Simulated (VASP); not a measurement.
# YAl3 (Pm-3m) in VASP: further runs

One crystal, YAl3, is run at these levels: r2SCAN; tasks: single point.

Everything below comes from runs of VASP 6.6.1. Logs are shortened: lines on timing, memory, paths and dates and some standing lists are left out, and cuts for length are marked.

## 1. The crystal as given

It takes space group Pm-3m (No. 221, cubic). Conventional cell: a = 4.243 Å, b = 4.243 Å, c = 4.243 Å, α = 90.00°, β = 90.00°, γ = 90.00°. Y (site symmetry m-3m) is surrounded by 12 Al at 3.00 Å. Al (site symmetry 4/mmm) is surrounded by 4 Y at 3.00 Å and 8 Al at 3.00 Å.

The cell comes from a database or a generator and needn't be the stable form of this composition.

## 2. Single point, r2SCAN

The input, POSCAR:

```
YAl3
1.0
    4.2434626911      0.0000000000      0.0000000000
    0.0000000000      4.2434626911      0.0000000000
    0.0000000000      0.0000000000      4.2434626911
Y Al
1 3
Direct
    0.0000000000      0.0000000000      0.0000000000
    0.0000000000      0.5000000000      0.5000000000
    0.5000000000      0.0000000000      0.5000000000
    0.5000000000      0.5000000000      0.0000000000
```

The input, INCAR.step1:

```
PREC = Accurate
ENCUT = 520
ISMEAR = -1
SIGMA = 0.1
LREAL = False
LASPH = True
NELM = 80
NBANDS = 18
GGA = PE
ALGO = Normal
EDIFF = 1E-4
LWAVE = True
LCHARG = False
```

The input, INCAR.step2:

```
PREC = Accurate
ENCUT = 520
EDIFF = 1E-6
ISMEAR = -1
SIGMA = 0.1
LREAL = False
LASPH = True
NELM = 80
ALGO = Normal
ISIF = 2
LWAVE = False
LCHARG = False
METAGGA = R2SCAN
LMIXTAU = True
NBANDS = 18
ISTART = 1
```

The input, KPOINTS:

```
Automatic mesh
0
Gamma
  5 5 5
```

Potentials or basis: VASP PAW PBE potentials, release 64 (Y_sv, Al).

Command:

```console
cat potpaw_PBE.64/Y_sv/POTCAR potpaw_PBE.64/Al/POTCAR > POTCAR
cp INCAR.step1 INCAR
mpirun -np 1 vasp_std > vasp.out
cp INCAR.step2 INCAR
mpirun -np 1 vasp_std > vasp.out
```

OUTCAR:

```text
PREC = Accurate
   ENCUT = 520
   EDIFF = 1E-6
   ISMEAR = -1
   LREAL = False
   LASPH = True
   NELM = 80
   ISIF = 2
   METAGGA = R2SCAN
   ISTART = 1

 ion  position               nearest neighbor table
   1  0.000  0.000  0.000-   2 3.00   3 3.00   4 3.00   2 3.00   3 3.00   2 3.00   4 3.00   2 3.00
                             3 3.00   4 3.00   3 3.00   4 3.00
   2  0.000  0.500  0.500-   1 3.00   3 3.00   4 3.00   1 3.00   4 3.00   1 3.00   3 3.00   1 3.00
                             3 3.00   4 3.00   4 3.00   3 3.00
   3  0.500  0.000  0.500-   1 3.00   2 3.00   4 3.00   1 3.00   4 3.00   2 3.00   4 3.00   4 3.00
                             1 3.00   2 3.00   1 3.00   2 3.00
   4  0.500  0.500  0.000-   1 3.00   2 3.00   3 3.00   2 3.00   3 3.00   1 3.00   3 3.00   3 3.00
                             1 3.00   2 3.00   2 3.00   1 3.00

  LATTYP: Found a simple cubic cell.
 ALAT       =     4.2434626911

  Lattice vectors:

 A1 = (   4.2434626911,   0.0000000000,   0.0000000000)
 A2 = (   0.0000000000,   4.2434626911,   0.0000000000)
 A3 = (   0.0000000000,   0.0000000000,   4.2434626911)

Analysis of symmetry for initial positions (statically):
=====================================================================
 Subroutine PRICEL returns:
 Original cell was already a primitive cell.

 Routine SETGRP: Setting up the symmetry group for a
 simple cubic supercell.

 Subroutine GETGRP returns: Found 48 space group operations
 (whereof 48 operations were pure point group operations)
 out of a pool of 48 trial point group operations.

The static configuration has the point symmetry O_h .

Analysis of symmetry for dynamics (positions and initial velocities):
=====================================================================
 Subroutine PRICEL returns:
 Original cell was already a primitive cell.

 Routine SETGRP: Setting up the symmetry group for a
 simple cubic supercell.

 Subroutine GETGRP returns: Found 48 space group operations
 (whereof 48 operations were pure point group operations)
 out of a pool of 48 trial point group operations.

The dynamic configuration has the point symmetry O_h .

 Subroutine INISYM returns: Found 48 space group operations
 (whereof 48 operations are pure point group operations),
 and found     1 'primitive' translations

----------------------------------------------------------------------------------------

                                     Primitive cell

  volume of cell :      76.4119

  direct lattice vectors                    reciprocal lattice vectors
     4.243462691  0.000000000  0.000000000     0.235656602  0.000000000  0.000000000
     0.000000000  4.243462691  0.000000000     0.000000000  0.235656602  0.000000000
     0.000000000  0.000000000  4.243462691     0.000000000  0.000000000  0.235656602

  length of vectors
     4.243462691  4.243462691  4.243462691     0.235656602  0.235656602  0.235656602

  position of ions in fractional coordinates (direct lattice)
     0.000000000  0.000000000  0.000000000
     0.000000000  0.500000000  0.500000000
     0.500000000  0.000000000  0.500000000
     0.500000000  0.500000000  0.000000000

  ion indices of the primitive-cell ions
   primitive index   ion index
                 1           1
                 2           2
                 3           3
                 4           4

----------------------------------------------------------------------------------------

 KPOINTS: Automatic mesh

Automatic generation of k-mesh.
 Grid dimensions read from file:
 generate k-points for:    5    5    5

 Generating k-lattice:

  Cartesian coordinates                     Fractional coordinates (reciprocal lattice)
     0.047131320  0.000000000  0.000000000     0.200000000  0.000000000  0.000000000
     0.000000000  0.047131320  0.000000000     0.000000000  0.200000000  0.000000000
     0.000000000  0.000000000  0.047131320     0.000000000  0.000000000  0.200000000

  Length of vectors
     0.047131320  0.047131320  0.047131320

  Shift w.r.t. Gamma in fractional coordinates (k-lattice)
     0.000000000  0.000000000  0.000000000

 Subroutine IBZKPT returns following result:
 ===========================================

 Found     10 irreducible k-points:

 Following reciprocal coordinates:
            Coordinates               Weight
  0.000000  0.000000  0.000000      1.000000
  0.200000  0.000000  0.000000      6.000000
  0.400000  0.000000  0.000000      6.000000
  0.200000  0.200000  0.000000     12.000000
  0.400000  0.200000  0.000000     24.000000
  0.400000  0.400000  0.000000     12.000000
  0.200000  0.200000  0.200000      8.000000
  0.400000  0.200000  0.200000     24.000000
  0.400000  0.400000  0.200000     24.000000
  0.400000  0.400000  0.400000      8.000000
   k-points           NKPTS =     10   k-points in BZ     NKDIM =     10   number of bands    NBANDS=     18
   number of dos      NEDOS =    301   number of ions     NIONS =      4
   total plane-waves  NPLWV =  32768
   dimension x,y,z NGX =    32 NGY =   32 NGZ =   32
   dimension x,y,z NGXF=    64 NGYF=   64 NGZF=   64
   ions per type =               1   3
   NGX,Y,Z   is equivalent  to a cutoff of  12.54, 12.54, 12.54 a.u.
   NGXF,Y,Z  is equivalent  to a cutoff of  25.07, 25.07, 25.07 a.u.
 SYSTEM =  unknown system
   PREC   = accura    normal or accurate (medium, high low for compatibility)
   ISTART =      1    job   : 0-new  1-cont  2-samecut
   ICHARG =      0    charge: 1-file 2-atom 10-const
   ISPIN  =      1    spin polarized calculation?
   LNONCOLLINEAR =      F non collinear calculations
   LSORBIT =      F    spin-orbit coupling
   LASPH  =      T    aspherical Exc in radial PAW
   ENCUT  =  520.0 eV  38.22 Ry    6.18 a.u.   7.89  7.89  7.89*2*pi/ulx,y,z
   NELM   =     80;   NELMIN=  2; NELMDL=  0     # of ELM steps
   EDIFF  = 0.1E-05   stopping-criterion for ELM
   LREAL  =      F    real-space projection
   EDIFFG = 0.1E-04   stopping-criterion for IOM
   NSW    =      0    number of steps for IOM
   IBRION =     -1    ionic relax: 0-MD 1-quasi-New 2-CG
   NFREE  =      0    steps in history (QN), initial steepest desc. (CG)
   ISIF   =      2    stress and relaxation
   ISYM   =      2    0-nonsym 1-usesym 2-fastsym
   POTIM  = 0.5000    time-step for ionic-motion
   TEBEG  =    0.0;   TEEND  =   0.0 temperature during run
   PSTRESS=    0.0 pullay stress
   NELECT =      20.0000    total number of electrons
   NUPDOWN=      -1.0000    fix difference up-down
   EMIN   =  10.00;   EMAX   =-10.00  energy-range for DOS
   EFERMI =   0.00;   METHOD = LEGACY
   ISMEAR =    -1;   SIGMA  =   0.10  broadening in eV -4-tet -1-fermi 0-gaus
   EFERMI_NEDOS =   21; number of points for ismear=-14 and -15
   IALGO  =     38    algorithm
   IMIX   =      4    mixing-type and parameters
     AMIX     =   0.40;   BMIX     =  1.00
     AMIX_MAG =   1.60;   BMIX_MAG =  1.00
  volume/ion in A,a.u.               =      19.10       128.91
  Fermi-wavevector in a.u.,A,eV,Ry     =   1.047204  1.978928 14.920629  1.096635
  Thomas-Fermi vector in A             =   2.182074
   LORBIT       =      0    0 simple, 1 ext, 2 COOP (PROOUT), +10 PAW based schemes
   METAGGA = R2SCAN    functional components
   LHFCALC =     F    Hartree Fock is set to
   AEXX    =    0.0000 exact exchange contribution
   IVDW    =     0    specifies the selected vdW correction
   LEPSILON=     F    determine dielectric tensor
   LRPA    =     F    only Hartree local field effects (RPA)
 non-spin polarized calculation
  energy-cutoff  :      520.00
  volume of cell :       76.41
 maximum number of plane-waves:      2103
 NGX is ok and might be reduce to    32
   NGX = 15   NGY = 15   NGZ = 15

 number of electron      20.0000003 magnetization

 Free energy of the ion-electron system (eV)
  ---------------------------------------------------
  ext. energy  EPLUGINS =         0.00000000
  ---------------------------------------------------
  free energy    TOTEN  =       -42.30208997 eV

  energy without entropy =      -42.26330874  energy(sigma->0) =      -42.28269936

 E-fermi :   6.6127     XC(G=0): -10.9039

 val. band max:        5.9618868880   @ k =   0.4000   0.4000   0.2000
 cond. band min:       6.6855835469   @ k =   0.4000   0.2000   0.0000
 fundamental gap:      0.7236966589
 Fermi energy:         6.6127347725

 k-point     1 :       0.0000    0.0000    0.0000
  band No.  band energies     occupation
      1     -36.8250      2.00000
      2     -16.2978      2.00000
      3     -16.2978      2.00000
      4     -16.2978      2.00000
      5      -3.4453      2.00000
      6       3.4979      2.00000
[... 10 lines left out ...]
     17      11.1589      0.00000
     18      12.4354      0.00000

 k-point     2 :       0.2000    0.0000    0.0000
  band No.  band energies     occupation
      1     -36.8237      2.00000
      2     -16.3350      2.00000
      3     -16.2945      2.00000
      4     -16.2945      2.00000
      5      -3.0526      2.00000
      6       1.9491      2.00000
[... 10 lines left out ...]
     17      12.3108      0.00000
     18      12.9168      0.00000

 k-point     3 :       0.4000    0.0000    0.0000
  band No.  band energies     occupation
      1     -36.8216      2.00000
      2     -16.3942      2.00000
      3     -16.2893      2.00000
      4     -16.2893      2.00000
      5      -1.9568      2.00000
      6      -0.1205      2.00000
[... 10 lines left out ...]
     17      11.7958      0.00000
     18      12.1172      0.00000

 k-point     4 :       0.2000    0.2000    0.0000
  band No.  band energies     occupation
      1     -36.8225      2.00000
      2     -16.3329      2.00000
      3     -16.3286      2.00000
      4     -16.2914      2.00000
      5      -2.6774      2.00000
      6       2.1221      2.00000
[... 81 lines left out ...]
      4     -16.3180      2.00000
      5      -1.3432      2.00000
      6       0.5241      2.00000
[... 10 lines left out ...]
     17      12.2683      0.00000
     18      12.9470      0.00000

 k-point     9 :       0.4000    0.4000    0.2000
  band No.  band energies     occupation
      1     -36.8173      2.00000
      2     -16.3744      2.00000
      3     -16.3729      2.00000
      4     -16.3134      2.00000
      5      -0.5557      2.00000
      6       1.2673      2.00000
[... 10 lines left out ...]
     17      11.4794      0.00000
     18      13.6382      0.00000

 k-point    10 :       0.4000    0.4000    0.4000
  band No.  band energies     occupation
      1     -36.8155      2.00000
      2     -16.3663      2.00000
      3     -16.3642      2.00000
      4     -16.3642      2.00000
      5       0.2342      2.00000
      6       1.4906      2.00000
[... 10 lines left out ...]
     17      12.4041      0.00000
     18      14.6952      0.00000

------------------------ aborting loop because EDIFF is reached ----------------------------------------

  FORCE on cell =-STRESS in cart. coord.  units (eV):
  Direction    XX          YY          ZZ          XY          YZ          ZX
  --------------------------------------------------------------------------------------
  -------------------------------------------------------------------------------------
  Total       -0.0712010     -0.0712010     -0.0712010     -0.0000000      0.0000000      0.0000000
  in kB       -1.4929156     -1.4929156     -1.4929156     -0.0000000      0.0000000      0.0000000
  external PRESSURE =      -1.4929156 kB  Pullay stress =       0.0000000 kB

 VOLUME and BASIS-vectors are now :
 -----------------------------------------------------------------------------
  energy-cutoff  :      520.00
  volume of cell :       76.41
      direct lattice vectors                 reciprocal lattice vectors
     4.243462691  0.000000000  0.000000000     0.235656602  0.000000000  0.000000000
     0.000000000  4.243462691  0.000000000     0.000000000  0.235656602  0.000000000
     0.000000000  0.000000000  4.243462691     0.000000000  0.000000000  0.235656602

 POSITION                                       TOTAL-FORCE (eV/Angst)
 -----------------------------------------------------------------------------------
      0.00000      0.00000      0.00000         0.000000      0.000000      0.000000
      0.00000      2.12173      2.12173         0.000000      0.000000      0.000000
      2.12173      0.00000      2.12173         0.000000      0.000000      0.000000
      2.12173      2.12173      0.00000         0.000000      0.000000      0.000000
 -----------------------------------------------------------------------------------
    total drift:                                0.000000      0.000000      0.000000

  FREE ENERGIE OF THE ION-ELECTRON SYSTEM (eV)
  ---------------------------------------------------
  free  energy   TOTEN  =       -42.3020899698 eV

  energy  without entropy=      -42.2633087428  energy(sigma->0) =      -42.28269936
```

Wall time 40 s (1 thread of AMD EPYC 7R13 (Zen 3), shared host); peak memory 0.16 GiB.

Results:

```yaml
Free_energy: -42.3021 eV
Pressure: -0.1 GPa
Band_gap_on_the_k_mesh: none (metal or under the smearing width)
```

Levels at points of the mesh, in eV from the Fermi level:
```csv
k point,band 8,band 9,band 10,band 11,band 12,band 13
"(0.00, 0.00, 0.00)",-1.78,-1.78,-1.78,1.72,1.72,1.72
```

Caveat: the PAW data sets were made with another functional, which shifts forces and pressure a little.

## 3. Single point, r2SCAN

This run uses another cell than the first one, of 19.06 Å³/atom, 0.998 times its volume.

The input, POSCAR:

```
YAl3
1.0
    4.2400310000      0.0000000000      0.0000000000
    0.0000000000      4.2400310000      0.0000000000
    0.0000000000      0.0000000000      4.2400310000
Y Al
1 3
Direct
    0.0000000000      0.0000000000      0.0000000000
    0.0000000000      0.5000000000      0.5000000000
    0.5000000000      0.0000000000      0.5000000000
    0.5000000000      0.5000000000      0.0000000000
```

The input, INCAR.step1:

```
SYSTEM = YAl3
ALGO     = Normal         ! electronic algorithm
EDIFF    = 1E-4           ! SCF threshold, eV
ENCUT    = 520            ! plane-wave cutoff, eV
GGA      = PE             ! functional
ISMEAR   = -1             ! smearing method
LASPH    = .TRUE.         ! aspherical terms in the spheres
LCHARG   = .FALSE.        ! write CHGCAR
LREAL    = .FALSE.        ! projectors in reciprocal space
LWAVE    = .TRUE.         ! write WAVECAR
NBANDS   = 18             ! bands
NELM     = 100            ! most SCF steps
PREC     = Accurate       ! precision mode
SIGMA    = 0.1            ! smearing width, eV
```

The input, INCAR.step2:

```
SYSTEM = YAl3
ALGO     = Normal         ! electronic algorithm
EDIFF    = 1E-6           ! SCF threshold, eV
ENCUT    = 520            ! plane-wave cutoff, eV
ISIF     = 2              ! what is computed and relaxed
ISMEAR   = -1             ! smearing method
ISTART   = 1            
LASPH    = .TRUE.         ! aspherical terms in the spheres
LCHARG   = .FALSE.        ! write CHGCAR
LMIXTAU  = .TRUE.       
LREAL    = .FALSE.        ! projectors in reciprocal space
LWAVE    = .FALSE.        ! write WAVECAR
METAGGA  = R2SCAN         ! meta-GGA
NBANDS   = 18             ! bands
NELM     = 100            ! most SCF steps
PREC     = Accurate       ! precision mode
SIGMA    = 0.1            ! smearing width, eV
```

The input, KPOINTS:

```
k-points
0
G
  5 5 5
  0 0 0
```

Potentials or basis: VASP PAW PBE potentials, release 64 (Y_sv, Al).

Command:

```console
cat potpaw_PBE.64/Y_sv/POTCAR potpaw_PBE.64/Al/POTCAR > POTCAR
cp INCAR.step1 INCAR
mpirun -np 1 vasp_std > vasp.out
cp INCAR.step2 INCAR
mpirun -np 1 vasp_std > vasp.out
```

Wall time 42 s (1 thread of AMD EPYC 7R13 (Zen 3), shared host); peak memory 0.17 GiB.

Results (log left out):

| Item | Value |
| --- | --- |
| Free energy | -42.3022 eV |
| Pressure | 0.0 GPa |
| Band gap on the k mesh | none (metal or under the smearing width) |

Levels at points of the mesh, in eV from the Fermi level:
| k point | band 8 | band 9 | band 10 | band 11 | band 12 | band 13 |
| --- | --- | --- | --- | --- | --- | --- |
| (0.00, 0.00, 0.00) | -1.78 | -1.78 | -1.78 | 1.72 | 1.72 | 1.72 |

Caveat: the PAW data sets were made with another functional, which shifts forces and pressure a little.
